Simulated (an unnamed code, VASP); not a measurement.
# Cd (Cadmium) in two plane-wave programs

Wanted: the spread between two codes on one cell, functional and k mesh. The cell comes out of the VASP series on this material, whose earlier steps may have relaxed, scaled or displaced it; both programs get it as it stands.

Main program and level: unnamed code; plane waves, with VASP 6.6.1 beside it; single point at PBEsol and electric field gradients at PBEsol.

## (1) The structure

It takes space group P6_3/mmc (No. 194, hexagonal). The conventional cell has a = 3.048 Å, b = 3.048 Å, c = 5.066 Å, α = 90.00°, β = 90.00°, γ = 120.00°. Nearest to Cd lie 12 Cd at 3.05 to 3.08 Å.

Structure file:

```xyz
2
Lattice="3.0481 0.0000 0.0000 -1.5241 2.6397 0.0000 0.0000 0.0000 5.0663" Properties=species:S:1:pos:R:3 pbc="T T T"
Cd    0.0000    1.7598    1.2666
Cd    1.5241    0.8799    3.7997
```

## (2) VASP: single point, PBEsol

A single point gives forces, pressure and levels at one fixed geometry, so differences don't come from the geometry; what else differs is listed under the comparison.

Lines of VASP's logs that name or quote its potential files are left out.

Contents of INCAR:

```
SYSTEM = Cd
PREC = Accurate
ENCUT = 400
EDIFF = 1E-06
NELM = 100
ISMEAR = -5
SIGMA = 0.2
LREAL = .FALSE.
ALGO = Normal
GGA = PS
NBANDS = 24
LORBIT = 11
LWAVE = .FALSE.
LCHARG = .FALSE.
KPAR = 2
NEDOS = 2001
```

Contents of POSCAR:

```
Cd
1.0
    3.0481019652      0.0000000000      0.0000000000
   -1.5240509827      2.6397337353      0.0000000000
    0.0000000000      0.0000000000      5.0662830111
Cd
2
Direct
    0.3333333333      0.6666666667      0.2500000000
    0.6666666667      0.3333333333      0.7500000000
```

Contents of KPOINTS:

```
Automatic mesh
0
Gamma
11 11 6
0 0 0
```

PAW data sets: Cd (PBE family, release 64).

Launch:

```console
$ mpirun -np 2 vasp_std
```

Numbers of over 12 decimals in the logs are rounded to 6 here.

Log:

```text
[banner, memory and clock lines left out]
running    2 mpi-ranks, on    1 nodes
 distrk:  each k-point on    1 cores,    2 groups
 distr:  one band on    1 cores,    1 groups

 POSCAR found type information on POSCAR Cd
 POSCAR found :  1 types and       2 ions
|                                                                             |
|               ----> ADVICE to this user running VASP <----                  |
|                                                                             |
|     You enforced a specific xc type in the INCAR file but a different       |
|     [... a line on the potential file left out ...]
|     I HOPE YOU KNOW WHAT YOU ARE DOING!                                     |
|                                                                             |

 LDA part: xc-table for (Slater+PW92), standard interpolation
 POSCAR, INCAR and KPOINTS ok, starting setup
 FFT: planning ... GRIDC
 FFT: planning ... GRID_SOFT
 FFT: planning ... GRID
 WAVECAR not read
 entering main loop
       N       E                     dE             d eps       ncg     rms          rms(c)
DAV:   1     0.164307760663E+03    0.16431E+03   -0.10769E+04  3104   0.827E+02
DAV:   2     0.160923340749E+01   -0.16270E+03   -0.15551E+03  3624   0.261E+02
DAV:   3    -0.256448225867E+01   -0.41737E+01   -0.41690E+01  3600   0.468E+01
DAV:   4    -0.257131728492E+01   -0.68350E-02   -0.68415E-02  3504   0.190E+00
DAV:   5    -0.257133795085E+01   -0.20666E-04   -0.20694E-04  3696   0.997E-02    0.504E+00
DAV:   6    -0.239475320367E+01    0.17658E+00   -0.29402E-01  3664   0.627E+00    0.400E+00
DAV:   7    -0.238128725886E+01    0.13466E-01   -0.23995E-02  3616   0.137E+00    0.206E+00
DAV:   8    -0.237916355694E+01    0.21237E-02   -0.34976E-03  3224   0.593E-01    0.952E-02
DAV:   9    -0.237918176352E+01   -0.18207E-04   -0.86916E-06  3760   0.228E-02    0.434E-02
DAV:  10    -0.237919704821E+01   -0.15285E-04   -0.11466E-05  3256   0.298E-02    0.404E-03
DAV:  11    -0.237919656585E+01    0.48237E-06   -0.13318E-07  1800   0.338E-03
   1 F= -.23791966E+01 E0= -.23791966E+01  d E =0.000000E+00
|                                                                             |
|           W    W    AA    RRRRR   N    N  II  N    N   GGGG   !!!           |
|           W    W   A  A   R    R  NN   N  II  NN   N  G    G  !!!           |
|           W    W  A    A  R    R  N N  N  II  N N  N  G       !!!           |
|           W WW W  AAAAAA  RRRRR   N  N N  II  N  N N  G  GGG   !            |
|           WW  WW  A    A  R   R   N   NN  II  N   NN  G    G                |
|           W    W  A    A  R    R  N    N  II  N    N   GGGG   !!!           |
|                                                                             |
|     Tetrahedron method does not include variations of the Fermi             |
|     occupations, so forces and stress will be inaccurate. We suggest        |
|     using a different smearing scheme ISMEAR = 1 or 2 for metals in         |
|     relaxations.                                                            |
|                                                                             |
```

Parts of OUTCAR (step 2):

```text
ion  position               nearest neighbor table
   1  0.333  0.667  0.250-   2 3.08   2 3.08   2 3.08   2 3.08   2 3.08   2 3.08
   2  0.667  0.333  0.750-   1 3.08   1 3.08   1 3.08   1 3.08   1 3.08   1 3.08

  LATTYP: Found a hexagonal cell.
 ALAT       =     3.0481019652
 C/A-ratio  =     1.6621107394

 Subroutine GETGRP returns: Found 24 space group operations
 (whereof 12 operations were pure point group operations)

The static configuration has the point symmetry D_3d.
 The point group associated with its full space group is D_6h.

 Found     64 irreducible k-points:

   k-points           NKPTS =     64   k-points in BZ     NKDIM =     64   number of bands    NBANDS=     24

   dimension x,y,z NGX =    20 NGY =   20 NGZ =   36
   dimension x,y,z NGXF=    40 NGYF=   40 NGZF=   72

   ENCUT  =  400.0 eV  29.40 Ry    5.42 a.u.   4.97  4.97  8.26*2*pi/ulx,y,z

   NELECT =      24.0000    total number of electrons

 k-points in reciprocal lattice and weights: Automatic mesh
   0.00000000  0.00000000  0.00000000       0.001
   0.09090909  0.00000000  0.00000000       0.008
   0.18181818  0.00000000  0.00000000       0.008
   0.27272727 -0.00000000  0.00000000       0.008
   0.36363636  0.00000000  0.00000000       0.008
   0.45454545  0.00000000  0.00000000       0.008
   0.09090909  0.09090909  0.00000000       0.008
   0.18181818  0.09090909  0.00000000       0.017
   0.27272727  0.09090909  0.00000000       0.017
[...]
0.27272727  0.27272727  0.50000000       0.008
   0.36363636  0.27272727  0.50000000       0.008

 average (electrostatic) potential at core
       1 -39.0061       2 -39.0061

 E-fermi :   3.3077

 k-point     1 :       0.0000    0.0000    0.0000
  band No.  band energies     occupation
    ...
      9      -5.7399      2.00000
     10      -5.2306      2.00000
     11      -5.2306      2.00000
     12       0.4299      2.00000
     13       1.7132      2.25168
     14      16.5492      0.00000
     15      16.5492      0.00000
     16      16.7583      0.00000
     17      17.6783      0.00000
     18      18.3832      0.00000
    ...

 k-point     2 :       0.0909    0.0000    0.0000
  band No.  band energies     occupation
    ...
      9      -5.7731      2.00000
     10      -5.3356      2.00000
     11      -5.2191      2.00000
     12       0.7576      2.00000
     13       1.8217      2.17785
     14      13.9721      0.00000
     15      15.2555      0.00000
     16      16.3200      0.00000
     17      17.9375      0.00000
     18      18.9536      0.00000
    ...

 k-point     3 :       0.1818    0.0000    0.0000
  band No.  band energies     occupation
    ...
      9      -5.5404      2.00000
     10      -5.2551      2.00000
     11      -5.1957      2.00000
     12       1.6505      2.00000
     13       2.1766      1.84830
     14      10.6111      0.00000
     15      13.5346      0.00000
     16      15.7671      0.00000
     17      16.5880      0.00000
     18      16.7238      0.00000
    ...

  Total       -0.1228972     -0.1228972      0.2209475      0.0000000      0.0000000      0.0000000
  in kB       -4.8302941     -4.8302941      8.6840176      0.0000000      0.0000000      0.0000000
  external PRESSURE =      -0.3255235 kB  Pullay stress =       0.0000000 kB

  energy-cutoff  :      400.00
  volume of cell :       40.76
      direct lattice vectors                 reciprocal lattice vectors
     3.048101965  0.000000000  0.000000000     0.328073014  0.189413043  0.000000000
    -1.524050983  2.639733735  0.000000000     0.000000000  0.378826086  0.000000000
     0.000000000  0.000000000  5.066283011     0.000000000  0.000000000  0.197383367

 POSITION                                       TOTAL-FORCE (eV/Angst)
 -----------------------------------------------------------------------------------
     -0.00000      1.75982      1.26657        -0.000000     -0.000000      0.000000
      1.52405      0.87991      3.79971         0.000000      0.000000      0.000000
 -----------------------------------------------------------------------------------
    total drift:                               -0.000000      0.000000     -0.000000

  FREE ENERGIE OF THE ION-ELECTRON SYSTEM (eV)
  ---------------------------------------------------
  free  energy   TOTEN  =        -2.3791965658 eV

  energy  without entropy=       -2.3791965658  energy(sigma->0) =       -2.37919657

 total charge
# of ion       s       p       d       tot
------------------------------------------
    1        0.516   0.334   9.477  10.327
    2        0.516   0.334   9.477  10.327
--------------------------------------------------
tot          1.032   0.668  18.953  20.654

[... 3 further parts left out ...]
```

With tetrahedra the forces and stress of a metal are not exact derivatives of the energy.

## (3) the unnamed code: single point, PBEsol

The unnamed code runs on its default PAW (the set named soft_2) files.

The same cell, functional, mesh and smearing now go to the unnamed code, which takes its cutoff from its data sets.

Contents of input.yaml:

```yaml
crystal:
  lattice:
    - [3.0481019652, 0.0, 0.0]
    - [-1.5240509827, 2.6397337353, 0.0]
    - [0.0, 0.0, 5.0662830111]
  atoms:
    - { symbol: Cd, position: [0.3333333333, 0.6666666667, 0.25] }
    - { symbol: Cd, position: [0.6666666667, 0.3333333333, 0.75] }
hamiltonian:
  xc: pbesol
  pseudopotentials: { kind: paw }
kpoints:
  mp_grid: { grid: [11, 11, 6] }
scf:
  occupations: { method: tetrahedron }
output:
  forces: true
  stress: true
  write_density: true
  write_potential: true
  elf: true
  volumetric_format: npy
```

Launch:

```console
$ dft run input.yaml --threads 2 --pin off --max-ram 4608MiB --backend cpu --events-out ev --progress --plain --runs-dir out
```

Log:

```text
Warning: output.forces, output.stress, relax.cell or npt_langevin: where a Kohn–Sham band that disperses or a degenerate level is filled in part under the method tetrahedron, the forces or the stress that this run publishes need not agree with its energy (scf.occupations.method in the input reference, under Limitations); prefer a smearing scheme for the forces or the stress
Engine: dft, aarch64-unknown-linux-gnu
Pseudopotentials: kind: paw
Pseudopotential: Cd, paw, valence charge 20, recommended cutoff 420 eV (normal), Cd.paw
Functional definition: PBEsol
  exchange = pbesol_x
  correlation = pbesol_c
Crystal: 2 atoms, lattice volume = 40.764 Å³
Basis set: ecut = 420 eV, 785 PW (Γ), exchange–correlation on 48×48×72 points (8 copies of the dense FFT grid, shifted against one another)
Bands: 24, of which v1, the nominal top of the filled ones, is band 20 counted from 1 (19 counted from 0)
Symmetry: 24 space group operations
Space group: P63/mmc (ITA 194), of the structure as read, at distance tolerance 3.4e-5 Å
k-points: 64 of 726
Non-local potential: Cd, projectors of the file, l = 0: 3, l = 1: 2, l = 2: 2, l = 3: 1
PAW form: soft (Blöchl's): semilocal exchange-correlation on the pseudo side does not see the compensation charge
PAW frozen core: Cd, regenerated for the run's functional, and the local potential with it (the file was generated under x = pbe(κ = 0.804, μ = 0.219515), c = pbe(β = 0.066725))
PAW one-centre angular grid: Cd, 590 points (default); XC on 64 Gauss nodes
Initial density: superposition of atomic densities (neutral atoms: chi_scale 0, normalization atom), corrected by the library's trained network
Initial wavefunctions: pseudopotential atomic-orbital guess
Functional: x = pbesol(κ = 0.804, μ = 0.123457), c = pbesol(β = 0.046)
SCF iter   1: F=—  HF=-16368.105647 eV  |F-HF|=—  |Δ(HF+E_count)|=         —  Δρ=6.44e-3  dr2=1.47e-2  ethr=1.77e-3  ⟨swp⟩=5.2  Hψ=6067  notcnv=0
preconditioner: auto → Kerker (q_TF=auto, 2.720 Å⁻¹)  [metal: no gap  n_scr=22 (ndim 8)  ℏωp=28.5 eV  f_vac=0.000]
SCF iter   2: F=—  HF=-16368.102100 eV  |F-HF|=—  |Δ(HF+E_count)|=   3.55e-3  Δρ=2.05e-3  dr2=1.85e-3  ethr=3.68e-5  ⟨swp⟩=2.7  Hψ=3236  notcnv=0
SCF iter   3: F=—  HF=-16368.101695 eV  |F-HF|=—  |Δ(HF+E_count)|=   4.04e-4  Δρ=7.45e-4  dr2=1.86e-4  ethr=4.62e-6  ⟨swp⟩=2.0  Hψ=2559  notcnv=0
SCF iter   4: F=—  HF=-16368.101733 eV  |F-HF|=—  |Δ(HF+E_count)|=   3.76e-5  Δρ=1.37e-4  dr2=5.83e-6  ethr=4.66e-7  ⟨swp⟩=2.0  Hψ=2536  notcnv=0
SCF iter   5: F=—  HF=-16368.101741 eV  |F-HF|=—  |Δ(HF+E_count)|=   8.36e-6  Δρ=2.42e-5  dr2=2.29e-7  ethr=1.46e-8  ⟨swp⟩=2.7  Hψ=2480  notcnv=0
SCF iter   6: F=-16368.101745 eV  HF=-16368.101745 eV  |F-HF|=1.40e-9  |Δ(HF+E_count)|=   3.50e-6  Δρ=4.17e-6  dr2=5.47e-9  ethr=2.50e-10  ⟨swp⟩=6.5  Hψ=7880  notcnv=0
SCF 1 converged in 6 iterations: F = -16368.101745 eV  dr2 = 5.47e-9
  greatest PAW one-centre occupation: 1.000 electrons in one spin orbital (limit 2), on the Cd atom at site 1 (counted from 0), in its partial waves of l = 0
SCF converged after 6 iterations
Stability not checked: this state was not tested for a lower state beside it, because cold or Methfessel-Paxton smearing, or corrected tetrahedra, fill the levels in a way that the test cannot read (fill_not_monotonic; see scf.lower_state_search)
Free energy (F): -16368.101745 eV
Harris-Foulkes:  -16368.101745 eV  (|F-HF|=1.40e-9)
Internal energy: -16368.101713 eV  (E = F + TS)
E sigma→0 (E₀):  -16368.101745 eV
Entropy (-TS):   -0.000032 eV (-0.016 meV/atom)
Fermi energy:    15.722661 eV
--- Per-component energies (eV) ---
  E_band       = -752.426436
  E_kinetic    = 1010.099431
  E_local      = -5650.426824  (includes V_loc(G=0)·N_el)
  E_nonlocal   = 70.348342
  E_hartree    = 2668.132792
  E_xc         = -352.264266
  E_vxc        = -443.895674  (∫ρ·V_xc dr)
  E_paw        = -8024.890906  (= ΣΔE_a)
  E_vpaw       = -1074.816775  (= ΣTr[D̂ρ^β])
  E_aug_tail   = 0.000024  (compensation charges beyond the density's cutoff)
  E_ewald      = -6089.784225
  E_core_change = 0.683919  (= ΣΔE_core)
  E_smearing   = -0.000032  (= −TS)
  E_closure    = 0.000000  (closes the sum)
  Σ components = -16368.101745   (vs F -16368.101745, Δ=0.00e0)
--- Forces (eV/Å), atoms counted from 1 ---
  atom   1  Cd     0.00000000     0.00000000     0.00000000
  atom   2  Cd    -0.00000000    -0.00000000    -0.00000000
  max |Σ_I F_I| component: 1.85e-17 eV/Å
--- Stress (GPa, compression-positive) ---
        0.043043       0.000000      -0.000000
        0.000000       0.043043       0.000000
       -0.000000       0.000000       1.428394
  P = ⅓ Tr σ = 0.5048 GPa (5.048 kbar)
--- Band table (eV; the first three rows and the last of 64) ---
  k-point 0: bands = [... 16 lower, 6.6823, 7.1928, 7.1928, 12.8514, 14.1390, 28.5487, 28.7974, 28.7974]
  k-point 1: bands = [... 16 lower, 6.7478, 7.1766, 7.1766, 11.2615, 16.0521, 27.8223, 28.6154, 28.9361]
  k-point 2: bands = [... 16 lower, 7.0808, 7.1213, 7.1213, 9.5099, 18.7657, 24.8703, 28.6052, 29.2955]
  k-point 63: bands = [... 16 lower, 7.2270, 7.2270, 15.5734, 15.5734, 16.4373, 16.4373, 18.3079, 18.3079]
```

Elapsed: 3.3 s, on 2 threads of Arm Neoverse N1, shared host; peak memory 0.33 GiB; 5.8 s of CPU time.

The run ends at a pressure of 0.50 GPa.

## (4) Comparison

Known differences besides the PAW data sets themselves: the data sets hold 40 valence electrons in the unnamed code (default PAW (the set named soft_2) files) and 24 in VASP; the cutoff is 420 eV in the unnamed code and 400 eV in VASP; the unnamed code makes its cores anew for this functional, VASP keeps those of its PBE data sets; VASP leaves aspherical gradient terms in its spheres out (LASPH is not set), the unnamed code keeps them. Total energies have different zeros and are not compared.

The two programs side by side:

```
      quantity  unnamed  VASP  difference
pressure (GPa)    0.50  -0.03       +0.54
```

[end of part 1 of 2]

[Lines on the potential files, build, host, timing and source positions are cut from VASP's logs without a mark.]

[Logs are printed without paths, hosts, clocks, repeated set-up lines and the standing remarks that a program may print on its own settings, such as how far it seeks lower states.]

[Hosts, paths, dates, database ids (printed as entryN), source tags and the programs' standing remarks are cut or masked in the printed files.]
